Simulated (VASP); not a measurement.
# NaHF2 (R-3m) in VASP: notebook

One crystal, NaHF2, is run at these levels: PBEsol, r2SCAN; tasks: single point.

Program: VASP 6.6.1. These are calculated values, not measurements. Logs are shortened: lines on timing, memory, paths and dates and some standing lists are left out, and cuts for length are marked.

## Step 1: The crystal as given

The structure is trigonal, space group R-3m (No. 166). The conventional cell has a = 3.479 Å, b = 3.479 Å, c = 13.730 Å, α = 90.00°, β = 90.00°, γ = 120.00°. Around Na (site symmetry -3m) lie 6 F at 2.31 Å. H (site symmetry -3m) is surrounded by 2 F at 1.14 Å. F (site symmetry 3m) has 1 H at 1.14 Å as nearest neighbours.

## Step 2: Single point, PBEsol

INCAR reads:

```
PREC = Accurate ; ENCUT = 520
EDIFF = 1E-6 ; ISMEAR = 0
SIGMA = 0.01 ; LREAL = False
LASPH = True ; NELM = 100
ALGO = Normal ; ISIF = 2
LWAVE = False ; LCHARG = False
GGA = PS ; NBANDS = 19
```

KPOINTS reads:

```
regular mesh
0
Gamma
  9 9 9
```

POSCAR reads:

```
NaHF2
1.0
    1.7393253701      1.0041998042      4.5766780747
   -1.7393253701      1.0041998042      4.5766780747
    0.0000000000     -2.0084001077      4.5766779652
Na H F
1 1 2
Direct
    1.0000000000      0.0000000000      0.0000000000
    0.5000000000      0.5000000000      0.5000000000
    0.4168208586      0.4168208586      0.4168208586
    0.5831791414      0.5831791414      0.5831791414
```

Potentials or basis: VASP PAW PBE potentials, release 64 (Na_pv, H, F).

The run is started by

```sh
> cat potpaw_PBE.64/Na_pv/POTCAR potpaw_PBE.64/H/POTCAR potpaw_PBE.64/F/POTCAR > POTCAR
> mpirun -np 1 vasp_std > vasp.out
```

OUTCAR:

```text
PREC = Accurate
   ENCUT = 520
   EDIFF = 1E-6
   ISMEAR = 0
   LREAL = False
   LASPH = True
   NELM = 100
   ISIF = 2
   GGA = PS

 ion  position               nearest neighbor table
   1  0.000  0.000  0.000-   4 2.31   3 2.31   4 2.31   4 2.31   3 2.31   3 2.31
   2  0.500  0.500  0.500-   3 1.14   4 1.14
   3  0.417  0.417  0.417-   2 1.14   1 2.31   1 2.31   1 2.31
   4  0.583  0.583  0.583-   2 1.14   1 2.31   1 2.31   1 2.31

  LATTYP: Found a trigonal (rhomboedric) cell.
 ALAT       =     4.9979648047
 COS(alpha) =     0.7577826368

  Lattice vectors:

 A1 = (   1.7393253701,   1.0041998042,   4.5766780747)
 A2 = (  -1.7393253701,   1.0041998042,   4.5766780747)
 A3 = (   0.0000000000,  -2.0084001077,   4.5766779652)

Analysis of symmetry for initial positions (statically):
=====================================================================
 Subroutine PRICEL returns:
 Original cell was already a primitive cell.

 Routine SETGRP: Setting up the symmetry group for a
 trigonal (rhombohedral) supercell.

 Subroutine GETGRP returns: Found 12 space group operations
 (whereof 12 operations were pure point group operations)
 out of a pool of 12 trial point group operations.

The static configuration has the point symmetry D_3d.

Analysis of symmetry for dynamics (positions and initial velocities):
=====================================================================
 Subroutine PRICEL returns:
 Original cell was already a primitive cell.

 Routine SETGRP: Setting up the symmetry group for a
 trigonal (rhombohedral) supercell.

 Subroutine GETGRP returns: Found 12 space group operations
 (whereof 12 operations were pure point group operations)
 out of a pool of 12 trial point group operations.

The dynamic configuration has the point symmetry D_3d.

 Subroutine INISYM returns: Found 12 space group operations
 (whereof 12 operations are pure point group operations),
 and found     1 'primitive' translations

----------------------------------------------------------------------------------------

                                     Primitive cell

  volume of cell :      47.9626

  direct lattice vectors                    reciprocal lattice vectors
     1.739325370  1.004199804  4.576678075     0.287467778  0.165969597  0.072833037
    -1.739325370  1.004199804  4.576678075    -0.287467778  0.165969597  0.072833037
     0.000000000 -2.008400108  4.576677965     0.000000000 -0.331939201  0.072833019

  length of vectors
     4.997964805  4.997964805  4.997964805     0.339835669  0.339835669  0.339835669

  position of ions in fractional coordinates (direct lattice)
     0.000000000  0.000000000  0.000000000
     0.500000000  0.500000000  0.500000000
     0.416820859  0.416820859  0.416820859
     0.583179141  0.583179141  0.583179141

  ion indices of the primitive-cell ions
   primitive index   ion index
                 1           1
                 2           2
                 3           3
                 4           4

----------------------------------------------------------------------------------------

 KPOINTS: regular mesh

Automatic generation of k-mesh.
 Grid dimensions read from file:
 generate k-points for:    9    9    9

 Generating k-lattice:

  Cartesian coordinates                     Fractional coordinates (reciprocal lattice)
     0.031940864  0.018441066  0.008092560     0.111111111  0.000000000  0.000000000
    -0.031940864  0.018441066  0.008092560     0.000000000  0.111111111  0.000000000
     0.000000000 -0.036882133  0.008092558     0.000000000  0.000000000  0.111111111

  Length of vectors
     0.037759519  0.037759519  0.037759519

  Shift w.r.t. Gamma in fractional coordinates (k-lattice)
     0.000000000  0.000000000  0.000000000

 Subroutine IBZKPT returns following result:
 ===========================================

 Found     85 irreducible k-points:

 Following reciprocal coordinates:
            Coordinates               Weight
  0.000000  0.000000  0.000000      1.000000
  0.111111  0.000000 -0.000000      6.000000
  0.222222  0.000000 -0.000000      6.000000
  0.333333  0.000000 -0.000000      6.000000
  0.444444  0.000000 -0.000000      6.000000
  0.111111  0.111111 -0.000000      6.000000
[... 16 lines left out ...]
 -0.333333  0.333333  0.000000      6.000000
  0.444444  0.444444 -0.000000      6.000000
 [... further k-points ...]
   k-points           NKPTS =     85   k-points in BZ     NKDIM =     85   number of bands    NBANDS=     19
   number of dos      NEDOS =    301   number of ions     NIONS =      4
   total plane-waves  NPLWV =  64000
   dimension x,y,z NGX =    40 NGY =   40 NGZ =   40
   dimension x,y,z NGXF=    80 NGYF=   80 NGZF=   80
   ions per type =               1   1   2
   NGX,Y,Z   is equivalent  to a cutoff of  13.31, 13.31, 13.31 a.u.
   NGXF,Y,Z  is equivalent  to a cutoff of  26.61, 26.61, 26.61 a.u.
 SYSTEM =  unknown system
   PREC   = accura    normal or accurate (medium, high low for compatibility)
   ISTART =      0    job   : 0-new  1-cont  2-samecut
   ICHARG =      2    charge: 1-file 2-atom 10-const
   ISPIN  =      1    spin polarized calculation?
   LNONCOLLINEAR =      F non collinear calculations
   LSORBIT =      F    spin-orbit coupling
   LASPH  =      T    aspherical Exc in radial PAW
   ENCUT  =  520.0 eV  38.22 Ry    6.18 a.u.   9.29  9.29  9.29*2*pi/ulx,y,z
   NELM   =    100;   NELMIN=  2; NELMDL= -5     # of ELM steps
   EDIFF  = 0.1E-05   stopping-criterion for ELM
   LREAL  =      F    real-space projection
   EDIFFG = 0.1E-04   stopping-criterion for IOM
   NSW    =      0    number of steps for IOM
   IBRION =     -1    ionic relax: 0-MD 1-quasi-New 2-CG
   NFREE  =      0    steps in history (QN), initial steepest desc. (CG)
   ISIF   =      2    stress and relaxation
   ISYM   =      2    0-nonsym 1-usesym 2-fastsym
   POTIM  = 0.5000    time-step for ionic-motion
   TEBEG  =    0.0;   TEEND  =   0.0 temperature during run
   PSTRESS=    0.0 pullay stress
   NELECT =      22.0000    total number of electrons
   NUPDOWN=      -1.0000    fix difference up-down
   EMIN   =  10.00;   EMAX   =-10.00  energy-range for DOS
   EFERMI =   0.00;   METHOD = LEGACY
   ISMEAR =     0;   SIGMA  =   0.01  broadening in eV -4-tet -1-fermi 0-gaus
   EFERMI_NEDOS =   21; number of points for ismear=-14 and -15
   IALGO  =     38    algorithm
   IMIX   =      4    mixing-type and parameters
     AMIX     =   0.40;   BMIX     =  1.00
     AMIX_MAG =   1.60;   BMIX_MAG =  1.00
  volume/ion in A,a.u.               =      11.99        80.92
  Fermi-wavevector in a.u.,A,eV,Ry     =   1.262549  2.385871 21.688088  1.594029
  Thomas-Fermi vector in A             =   2.395951
   LORBIT       =      0    0 simple, 1 ext, 2 COOP (PROOUT), +10 PAW based schemes
   GGA     = PS    functional components
   LHFCALC =     F    Hartree Fock is set to
   AEXX    =    0.0000 exact exchange contribution
   IVDW    =     0    specifies the selected vdW correction
   LEPSILON=     F    determine dielectric tensor
   LRPA    =     F    only Hartree local field effects (RPA)
 non-spin polarized calculation
 Gauss-broadening in eV      SIGMA  =   0.01
  energy-cutoff  :      520.00
  volume of cell :       47.96
 maximum number of plane-waves:      1319
 NGX is ok and might be reduce to    40
   NGX = 19   NGY = 19   NGZ = 19

 number of electron      22.0000003 magnetization

 Free energy of the ion-electron system (eV)
  ---------------------------------------------------
  ext. energy  EPLUGINS =         0.00000000
  ---------------------------------------------------
  free energy    TOTEN  =       -17.70289801 eV

  energy without entropy =      -17.70289801  energy(sigma->0) =      -17.70289801

 E-fermi :  -3.7890     XC(G=0):  -8.1719

 val. band max:       -3.9603268976   @ k =   0.4444   0.4444   0.4444
 cond. band min:       2.9236073316   @ k =   0.0000   0.0000   0.0000
 fundamental gap:      6.8839342292
 Fermi energy:        -3.7890349140

 k-point     1 :       0.0000    0.0000    0.0000
  band No.  band energies     occupation
      1     -24.3408      2.00000
      2     -23.2546      2.00000
      3     -22.2335      2.00000
      4     -22.2335      2.00000
      5     -22.0298      2.00000
      6      -8.8850      2.00000
[... 11 lines left out ...]
     18      17.0749      0.00000
     19      17.0749      0.00000

 k-point     2 :       0.1111    0.0000   -0.0000
  band No.  band energies     occupation
      1     -24.3422      2.00000
      2     -23.2334      2.00000
      3     -22.2356      2.00000
      4     -22.2251      2.00000
      5     -22.0525      2.00000
      6      -8.8449      2.00000
[... 11 lines left out ...]
     18      16.1594      0.00000
     19      16.8090      0.00000

 k-point     3 :       0.2222    0.0000   -0.0000
  band No.  band energies     occupation
      1     -24.3462      2.00000
      2     -23.1755      2.00000
      3     -22.2409      2.00000
      4     -22.2064      2.00000
      5     -22.1114      2.00000
      6      -8.7409      2.00000
[... 11 lines left out ...]
     18      15.2135      0.00000
     19      16.3549      0.00000

 k-point     4 :       0.3333    0.0000   -0.0000
  band No.  band energies     occupation
      1     -24.3505      2.00000
      2     -23.0999      2.00000
      3     -22.2469      2.00000
      4     -22.2194      2.00000
      5     -22.1539      2.00000
      6      -8.6184      2.00000
[... 407 lines left out ...]
     18      15.7488      0.00000
     19      16.5812      0.00000

 k-point    23 :      -0.3333    0.3333    0.0000
  band No.  band energies     occupation
      1     -24.2698      2.00000
      2     -23.2282      2.00000
      3     -22.2768      2.00000
      4     -22.2005      2.00000
      5     -22.0836      2.00000
      6      -8.4448      2.00000
[... 11 lines left out ...]
     18      15.5136      0.00000
     19      16.2962      0.00000

 k-point    24 :       0.4444    0.4444   -0.0000
  band No.  band energies     occupation
      1     -24.2048      2.00000
      2     -23.3624      2.00000
      3     -22.2777      2.00000
      4     -22.2511      2.00000
      5     -21.9712      2.00000
      6      -8.4150      2.00000
[... 11 lines left out ...]
     18      15.8690      0.00000
     19      16.2744      0.00000

 [... further k-points ...]
[... 5 lines left out ...]
  --------------------------------------------------------------------------------------
  -------------------------------------------------------------------------------------
  Total       -0.0691363     -0.0691363      0.1183179      0.0000000     -0.0000000     -0.0000000
  in kB       -2.3094807     -2.3094807      3.9523760      0.0000000     -0.0000002     -0.0000000
  external PRESSURE =      -0.2221951 kB  Pullay stress =       0.0000000 kB

 VOLUME and BASIS-vectors are now :
 -----------------------------------------------------------------------------
  energy-cutoff  :      520.00
  volume of cell :       47.96
      direct lattice vectors                 reciprocal lattice vectors
     1.739325370  1.004199804  4.576678075     0.287467778  0.165969597  0.072833037
    -1.739325370  1.004199804  4.576678075    -0.287467778  0.165969597  0.072833037
     0.000000000 -2.008400108  4.576677965     0.000000000 -0.331939201  0.072833019

 POSITION                                       TOTAL-FORCE (eV/Angst)
 -----------------------------------------------------------------------------------
      0.00000      0.00000      0.00000         0.000000      0.000000      0.000000
      0.00000     -0.00000      6.86502         0.000000      0.000000      0.000000
      0.00000     -0.00000      5.72296         0.000000      0.000000     -0.062334
      0.00000     -0.00000      8.00707         0.000000     -0.000000      0.062334
 -----------------------------------------------------------------------------------
    total drift:                                0.000000      0.000000     -0.000000

  FREE ENERGIE OF THE ION-ELECTRON SYSTEM (eV)
  ---------------------------------------------------
  free  energy   TOTEN  =       -17.7028980086 eV

  energy  without entropy=      -17.7028980086  energy(sigma->0) =      -17.70289801
```

Wall time 78 s (1 thread of Intel Xeon Platinum 8488C (Sapphire Rapids), shared host); peak memory 0.26 GiB.

What came out:

```yaml
Free_energy: -17.7029 eV
Pressure: 0.0 GPa
Largest_force: 0.062 eV/Å
Band_gap_on_the_k_mesh: 6.88 eV, indirect (least direct gap 7.05 eV)
```

Forces in eV/Å, atoms in the order of the input:
```
Na   0.000  0.000  0.000
H    0.000  0.000  0.000
F    0.000  0.000 -0.062
F    0.000  0.000  0.062
```

Levels at points of the mesh, in eV from the valence-band top:
```csv
k point,band 9,band 10,band 11,band 12,band 13,band 14
"(0.00, 0.00, 0.00)",-0.23,-0.23,-0.16,6.88,13.21,14.47
```

Caveat: the PAW data sets were made with another functional, which shifts forces and pressure a little; an odd mesh through Γ misses points on the zone boundary, where band edges often lie.

## Step 3: Single point, r2SCAN

POSCAR is that of step 2.

INCAR.step1 reads:

```
SYSTEM = NaHF2
  ALGO = Normal
  EDIFF = 1E-4
  ENCUT = 520
  GGA = PE
  ISMEAR = 0
  LASPH = .TRUE.
  LCHARG = .FALSE.
  LREAL = .FALSE.
  LWAVE = .TRUE.
  NBANDS = 19
  NELM = 100
  PREC = Accurate
  SIGMA = 0.01
```

INCAR.step2 reads:

```
SYSTEM = NaHF2
  ALGO = Normal
  EDIFF = 1E-6
  ENCUT = 520
  ISIF = 2
  ISMEAR = 0
  ISTART = 1
  LASPH = .TRUE.
  LCHARG = .FALSE.
  LMIXTAU = .TRUE.
  LREAL = .FALSE.
  LWAVE = .FALSE.
  METAGGA = R2SCAN
  NBANDS = 19
  NELM = 100
  PREC = Accurate
  SIGMA = 0.01
```

KPOINTS reads:

```
k-points
0
G
  9 9 9
  0 0 0
```

Potentials or basis: VASP PAW PBE potentials, release 64 (Na_pv, H, F).

The run is started by

```sh
> cat potpaw_PBE.64/Na_pv/POTCAR potpaw_PBE.64/H/POTCAR potpaw_PBE.64/F/POTCAR > POTCAR
> cp INCAR.step1 INCAR
> mpirun -np 1 vasp_std > vasp.out
> cp INCAR.step2 INCAR
> mpirun -np 1 vasp_std > vasp.out
```

It took 5.4 min on 1 thread of Intel Xeon Platinum 8488C (Sapphire Rapids), shared host; peak memory 0.28 GiB.

Results (log left out):

```
Free energy            : -22.7734 eV
Pressure               : -1.6 GPa
Largest force          : 0.034 eV/Å
Band gap on the k mesh : 7.71 eV, indirect (least direct gap 7.79 eV)
```

Forces in eV/Å, atoms in the order of the input:
```
Na   0.000  0.000  0.000
H    0.000  0.000  0.000
F    0.000  0.000  0.034
F    0.000  0.000 -0.034
```

Levels at points of the mesh, in eV from the valence-band top:
```tsv
k point	band 8	band 9	band 10	band 11	band 12	band 13	band 14	band 15
(0.00, 0.00, 0.00)	-0.50	-0.24	-0.24	-0.08	7.71	14.21	15.43	18.58
```

Caveat: the PAW data sets were made with another functional, which shifts forces and pressure a little; an odd mesh through Γ misses points on the zone boundary, where band edges often lie.
